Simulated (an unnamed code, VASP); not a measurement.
**CuSiO3 in two plane-wave programs**

Aim: how closely do two programs agree when they are given the same cell, functional and k mesh? The cell comes out of the VASP series on this material, whose earlier steps may have relaxed, scaled or displaced it; both programs get it as it stands.

Calculated with the unnamed code; plane waves, with VASP 6.6.1 beside it; band structure at PBEsol and electric field gradients at PBEsol.

**1. The starting structure**

The structure is orthorhombic, space group Pmma (No. 51). The conventional cell has a = 8.914 Å, b = 2.869 Å, c = 4.695 Å, α = 90.00°, β = 90.00°, γ = 90.00°. Nearest to Si lie 4 O at 1.64 to 1.67 Å. Cu has 4 O at 1.90 Å nearest. Nearest to O lie 1 Si at 1.64 Å and 2 Cu at 1.90 Å. O has 2 Si at 1.67 Å nearest. Farther neighbours and most contacts between anions are not listed.

Coordinates:

```xyz
10
Lattice="8.9140 0.0000 0.0000 0.0000 2.8689 0.0000 0.0000 0.0000 4.6955" Properties=species:S:1:pos:R:3 pbc="T T T"
Si    6.6855    1.4344    4.1651
Si    2.2285    1.4344    0.5304
Cu    4.4570    0.0000    2.3477
Cu    0.0000    0.0000    2.3477
O     5.3197    1.4344    3.2571
O     3.5943    1.4344    1.4383
O     8.0513    1.4344    3.2571
O     0.8627    1.4344    1.4383
O     2.2285    0.0000    4.3716
O     6.6855    0.0000    0.3239
```

**2. VASP: band structure, PBEsol**

Levels along a path test the potential and the projectors away from the mesh points.

Lines of VASP's logs that name or quote its potential files are left out.

INCAR reads:

```
SYSTEM = CuSiO3
PREC = Accurate
ENCUT = 520
EDIFF = 1E-06
NELM = 100
ISMEAR = 0
SIGMA = 0.05
LREAL = .FALSE.
ALGO = Normal
GGA = PS
NBANDS = 57
LASPH = .TRUE.
LORBIT = 11
LWAVE = .FALSE.
LCHARG = .FALSE.
KPAR = 8
```

POSCAR reads:

```
CuSiO3
1.0
    8.9139591707      0.0000000000      0.0000000000
    0.0000000000      2.8688644792      0.0000000000
    0.0000000000      0.0000000000      4.6954731614
Si Cu O
2 2 6
Direct
    0.7500000000      0.5000000000      0.8870391530
    0.2500000000      0.5000000000      0.1129608470
    0.5000000000      0.0000000000      0.5000000000
    0.0000000000      0.0000000000      0.5000000000
    0.5967789842      0.5000000000      0.6936744412
    0.4032210158      0.5000000000      0.3063255588
    0.9032210158      0.5000000000      0.6936744412
    0.0967789842      0.5000000000      0.3063255588
    0.2500000000      0.0000000000      0.9310257324
    0.7500000000      0.0000000000      0.0689742676
```

KPOINTS reads:

```
Automatic mesh
0
Gamma
3 8 5
0 0 0
```

KPOINTS_OPT reads:

```
Line mode
12
Line-mode
Reciprocal
  0.00000000   0.00000000   0.00000000 GAMMA
  0.00000000   0.50000000   0.00000000 X

  0.00000000   0.50000000   0.00000000 X
  0.00000000   0.50000000   0.50000000 S

  0.00000000   0.50000000   0.50000000 S
  0.00000000   0.00000000   0.50000000 Y

  0.00000000   0.00000000   0.50000000 Y
  0.00000000   0.00000000   0.00000000 GAMMA

  0.00000000   0.00000000   0.00000000 GAMMA
  0.50000000   0.00000000   0.00000000 Z

  0.50000000   0.00000000   0.00000000 Z
  0.50000000   0.50000000   0.00000000 U

  0.50000000   0.50000000   0.00000000 U
  0.50000000   0.50000000   0.50000000 R

  0.50000000   0.50000000   0.50000000 R
  0.50000000   0.00000000   0.50000000 T

  0.50000000   0.00000000   0.50000000 T
  0.50000000   0.00000000   0.00000000 Z

  0.00000000   0.00000000   0.50000000 Y
  0.50000000   0.00000000   0.50000000 T

  0.50000000   0.50000000   0.00000000 U
  0.00000000   0.50000000   0.00000000 X

  0.00000000   0.50000000   0.50000000 S
  0.50000000   0.50000000   0.50000000 R
```

The projector-augmented-wave data sets are Si, Cu and O (PBE family, release 64).

Launch:

```console
$ mpirun -np 8 vasp_std
```

Numbers of over 12 decimals in the logs are rounded to 6 here.

The log of the run:

```text
[banner, memory and clock lines left out]
running    8 mpi-ranks, on    1 nodes
 distrk:  each k-point on    1 cores,    8 groups
 distr:  one band on    1 cores,    1 groups

 POSCAR found type information on POSCAR SiCuO
 POSCAR found :  3 types and      10 ions
|                                                                             |
|           W    W    AA    RRRRR   N    N  II  N    N   GGGG   !!!           |
|           W    W   A  A   R    R  NN   N  II  NN   N  G    G  !!!           |
|           W    W  A    A  R    R  N N  N  II  N N  N  G       !!!           |
|           W WW W  AAAAAA  RRRRR   N  N N  II  N  N N  G  GGG   !            |
|           WW  WW  A    A  R   R   N   NN  II  N   NN  G    G                |
|           W    W  A    A  R    R  N    N  II  N    N   GGGG   !!!           |
|                                                                             |
|     For optimal performance we recommend to set                             |
|       NCORE = 2 up to number-of-cores-per-socket                            |
|     NCORE specifies how many cores store one orbital (NPAR=cpu/NCORE).      |
|     This setting can greatly improve the performance of VASP for DFT.       |
|     The default, NCORE=1 might be grossly inefficient on modern             |
|     multi-core architectures or massively parallel machines. Do your        |
|     Unfortunately you need to use the default for GW and RPA                |
|     calculations (for HF NCORE is supported but not extensively tested      |
|     yet).                                                                   |
|                                                                             |

|                                                                             |
|               ----> ADVICE to this user running VASP <----                  |
|                                                                             |
|     You enforced a specific xc type in the INCAR file but a different       |
|     [... a line on the potential file left out ...]
|     I HOPE YOU KNOW WHAT YOU ARE DOING!                                     |
|                                                                             |

 LDA part: xc-table for (Slater+PW92), standard interpolation
 POSCAR, INCAR and KPOINTS ok, starting setup
 FFT: planning ... GRIDC
 FFT: planning ... GRID_SOFT
 FFT: planning ... GRID
 WAVECAR not read
 entering main loop
       N       E                     dE             d eps       ncg     rms          rms(c)
DAV:   1     0.740748554003E+03    0.74075E+03   -0.28422E+04  3572   0.139E+03
DAV:   2     0.350941296187E+02   -0.70565E+03   -0.61669E+03  3756   0.380E+02
DAV:   3    -0.765240110836E+02   -0.11162E+03   -0.10493E+03  4013   0.156E+02
DAV:   4    -0.819738779242E+02   -0.54499E+01   -0.53550E+01  4608   0.378E+01
DAV:   5    -0.821284842227E+02   -0.15461E+00   -0.15440E+00  4264   0.608E+00    0.265E+01
DAV:   6    -0.737616639586E+02    0.83668E+01   -0.63044E+01  5012   0.968E+01    0.167E+01
DAV:   7    -0.695742482038E+02    0.41874E+01   -0.16099E+01  4661   0.112E+02    0.657E+00
DAV:   8    -0.696204668323E+02   -0.46219E-01   -0.24273E+00  5392   0.955E+00    0.230E+00
DAV:   9    -0.696029213055E+02    0.17546E-01   -0.89938E-02  5440   0.234E+00    0.714E-01
DAV:  10    -0.696041522392E+02   -0.12309E-02   -0.69151E-03  4544   0.746E-01    0.193E-01
DAV:  11    -0.696045435961E+02   -0.39136E-03   -0.48621E-04  4944   0.171E-01    0.994E-02
DAV:  12    -0.696046743194E+02   -0.13072E-03   -0.31189E-04  4720   0.114E-01    0.193E-02
DAV:  13    -0.696046825043E+02   -0.81849E-05   -0.23985E-05  5096   0.437E-02    0.724E-03
DAV:  14    -0.696046842348E+02   -0.17305E-05   -0.90788E-06  4560   0.241E-02    0.374E-03
DAV:  15    -0.696046843865E+02   -0.15173E-06   -0.59247E-07  2944   0.613E-03
   1 F= -.69604684E+02 E0= -.69602171E+02  d E =-.502588E-02
 Start KPOINTS_OPT (optional k-point list driver)
k-point batch [1-30\144]
       N       E                     dE             ncg
DAV:   1     0.171096164683E+05   -0.45473E+05     3623
DAV:   2    -0.262721002387E+04   -0.19737E+05     3668
DAV:   3    -0.599806751580E+04   -0.33709E+04     3978
DAV:   4    -0.616503912372E+04   -0.16697E+03     4424
DAV:   5    -0.616997243667E+04   -0.49333E+01     4232
DAV:   6    -0.617022326829E+04   -0.25083E+00     4584
DAV:   7    -0.617023682967E+04   -0.13561E-01     4536
DAV:   8    -0.617023745536E+04   -0.62569E-03     4672
DAV:   9    -0.617023747444E+04   -0.19084E-04     3200
DAV:  10    -0.617023747500E+04   -0.55766E-06     2704
[...]
k-point batch [121-144\144]
       N       E                     dE             ncg
DAV:   1     0.206768519009E+05   -0.51247E+05     2856
DAV:   2     0.497390244419E+04   -0.15703E+05     2912
DAV:   3     0.232054318409E+04   -0.26534E+04     3157
DAV:   4     0.218824949528E+04   -0.13229E+03     3583
DAV:   5     0.218437891033E+04   -0.38706E+01     3368
DAV:   6     0.218418114588E+04   -0.19776E+00     3688
DAV:   7     0.218417121829E+04   -0.99276E-02     3624
DAV:   8     0.218417081924E+04   -0.39906E-03     3776
DAV:   9     0.218417081033E+04   -0.89048E-05     2480
DAV:  10     0.218417081011E+04   -0.22147E-06     2152
```

OUTCAR, selected parts (step 2):

```text
ion  position               nearest neighbor table
   1  0.750  0.500  0.887-   5 1.64   7 1.64  10 1.67  10 1.67
   2  0.250  0.500  0.113-   6 1.64   8 1.64   9 1.67   9 1.67
   3  0.500  0.000  0.500-   5 1.90   6 1.90   5 1.90   6 1.90
   4  0.000  0.000  0.500-   7 1.90   8 1.90   7 1.90   8 1.90
   5  0.597  0.500  0.694-   1 1.64   3 1.90   3 1.90
   6  0.403  0.500  0.306-   2 1.64   3 1.90   3 1.90
   7  0.903  0.500  0.694-   1 1.64   4 1.90   4 1.90
   8  0.097  0.500  0.306-   2 1.64   4 1.90   4 1.90
   9  0.250  0.000  0.931-   2 1.67   2 1.67
  10  0.750  0.000  0.069-   1 1.67   1 1.67

  LATTYP: Found a simple orthorhombic cell.
 ALAT       =     2.8688644792
 B/A-ratio  =     1.6367009301
 C/A-ratio  =     3.1071384638

 Subroutine GETGRP returns: Found  8 space group operations
 (whereof  4 operations were pure point group operations)

The static configuration has the point symmetry C_2h.
 The point group associated with its full space group is D_2h.

 Found     30 irreducible k-points:

   k-points           NKPTS =     30   k-points in BZ     NKDIM =     30   number of bands    NBANDS=     57

   dimension x,y,z NGX =    70 NGY =   24 NGZ =   36
   dimension x,y,z NGXF=   140 NGYF=   48 NGZF=   72

   ENCUT  =  520.0 eV  38.22 Ry    6.18 a.u.  16.57  5.33  8.73*2*pi/ulx,y,z

   NELECT =      66.0000    total number of electrons

 k-points in reciprocal lattice and weights: Automatic mesh
   0.00000000  0.00000000  0.00000000       0.008
   0.33333333  0.00000000  0.00000000       0.017
   0.00000000  0.12500000  0.00000000       0.017
   0.33333333  0.12500000  0.00000000       0.033
   0.00000000  0.25000000  0.00000000       0.017
   0.33333333  0.25000000  0.00000000       0.033
   0.00000000  0.37500000  0.00000000       0.017
   0.33333333  0.37500000  0.00000000       0.033
   0.00000000  0.50000000  0.00000000       0.008
[...]
0.00000000  0.50000000  0.40000000       0.017
   0.33333333  0.50000000  0.40000000       0.033

 average (electrostatic) potential at core
       1 -85.8377       2 -85.8377       3 -66.8581       4 -66.8581       5 -71.6924
       6 -71.6924       7 -71.6924       8 -71.6924       9 -72.1857      10 -72.1857

 E-fermi :   3.8595

 k-point     1 :       0.0000    0.0000    0.0000
  band No.  band energies     occupation
    ...
     28       1.9297      2.00000
     29       2.1717      2.00000
     30       2.2226      2.00000
     31       2.5363      2.00000
     32       2.9951      2.00000
     33       4.2565      0.00000
     34       4.4763      0.00000
     35       6.2968      0.00000
     36       7.7078      0.00000
     37       9.4410      0.00000
    ...

 k-point     2 :       0.3333    0.0000    0.0000
  band No.  band energies     occupation
    ...
     28       1.9291      2.00000
     29       2.1959      2.00000
     30       2.2233      2.00000
     31       2.6458      2.00000
     32       2.8732      2.00000
     33       4.3120      0.00000
     34       4.4219      0.00000
     35       6.6685      0.00000
     36       7.4152      0.00000
     37       8.9605      0.00000
    ...

 k-point     3 :       0.0000    0.1250    0.0000
  band No.  band energies     occupation
    ...
     28       2.1649      2.00000
     29       2.2027      2.00000
     30       2.2032      2.00000
     31       2.4797      2.00000
     32       2.8896      2.00000
     33       3.9491      0.01126
     34       4.2717      0.00000
     35       6.9586      0.00000
     36       8.2863      0.00000
     37       9.7204      0.00000
    ...

  Total        0.0496836     -0.0107175      0.0389108      0.0000000      0.0000000      0.0000000
  in kB        0.6629241     -0.1430029      0.5191830      0.0000000      0.0000000      0.0000000
  external PRESSURE =       0.3463680 kB  Pullay stress =       0.0000000 kB

  energy-cutoff  :      520.00
  volume of cell :      120.08
      direct lattice vectors                 reciprocal lattice vectors
     8.913959171  0.000000000  0.000000000     0.112183597  0.000000000  0.000000000
     0.000000000  2.868864479  0.000000000     0.000000000  0.348569968  0.000000000
     0.000000000  0.000000000  4.695473161     0.000000000  0.000000000  0.212971082

 POSITION                                       TOTAL-FORCE (eV/Angst)
 -----------------------------------------------------------------------------------
      6.68547      1.43443      4.16507         0.000000      0.000000     -0.001005
      2.22849      1.43443      0.53040         0.000000      0.000000      0.001005
      4.45698      0.00000      2.34774         0.000000      0.000000      0.000000
      0.00000      0.00000      2.34774         0.000000      0.000000      0.000000
      5.31966      1.43443      3.25713        -0.002250     -0.000000      0.005746
      3.59430      1.43443      1.43834         0.002250      0.000000     -0.005746
      8.05128      1.43443      3.25713         0.002250     -0.000000      0.005746
      0.86268      1.43443      1.43834        -0.002250      0.000000     -0.005746
      2.22849      0.00000      4.37161         0.000000      0.000000     -0.008428
      6.68547      0.00000      0.32387        -0.000000      0.000000      0.008428
 -----------------------------------------------------------------------------------
    total drift:                                0.000000      0.000000      0.000000

  FREE ENERGIE OF THE ION-ELECTRON SYSTEM (eV)
  ---------------------------------------------------
  free  energy   TOTEN  =       -69.6046843865 eV

  energy  without entropy=      -69.5996585077  energy(sigma->0) =      -69.60217145

 total charge
# of ion       s       p       d       tot
------------------------------------------
    1        0.659   0.968   0.000   1.627
    2        0.659   0.968   0.000   1.627
    3        0.381   0.418   9.145   9.943
    4        0.381   0.418   9.145   9.943
    5        1.555   3.537   0.000   5.092
    6        1.555   3.537   0.000   5.092
    7        1.555   3.537   0.000   5.092
    8        1.555   3.537   0.000   5.092
    9        1.550   3.598   0.000   5.149
   10        1.550   3.598   0.000   5.149
--------------------------------------------------
tot         11.403  24.115  18.289  53.807

[... 3 further parts left out ...]
```

This run has no spin polarisation, although Cu can carry a moment. Oxides and halides of Cu are often magnetic insulators, and a metal at this level, without U or exact exchange, may be an artefact.

[end of part 1 of 2]

[Lines on the potential files, build, host, timing and source positions are cut from VASP's logs without a mark.]

[Logs are printed without paths, hosts, clocks, repeated set-up lines and the standing remarks that a program may print on its own settings, such as how far it seeks lower states.]

[Hosts, paths, dates, database ids (printed as entryN), source tags and the programs' standing remarks are cut or masked in the printed files.]
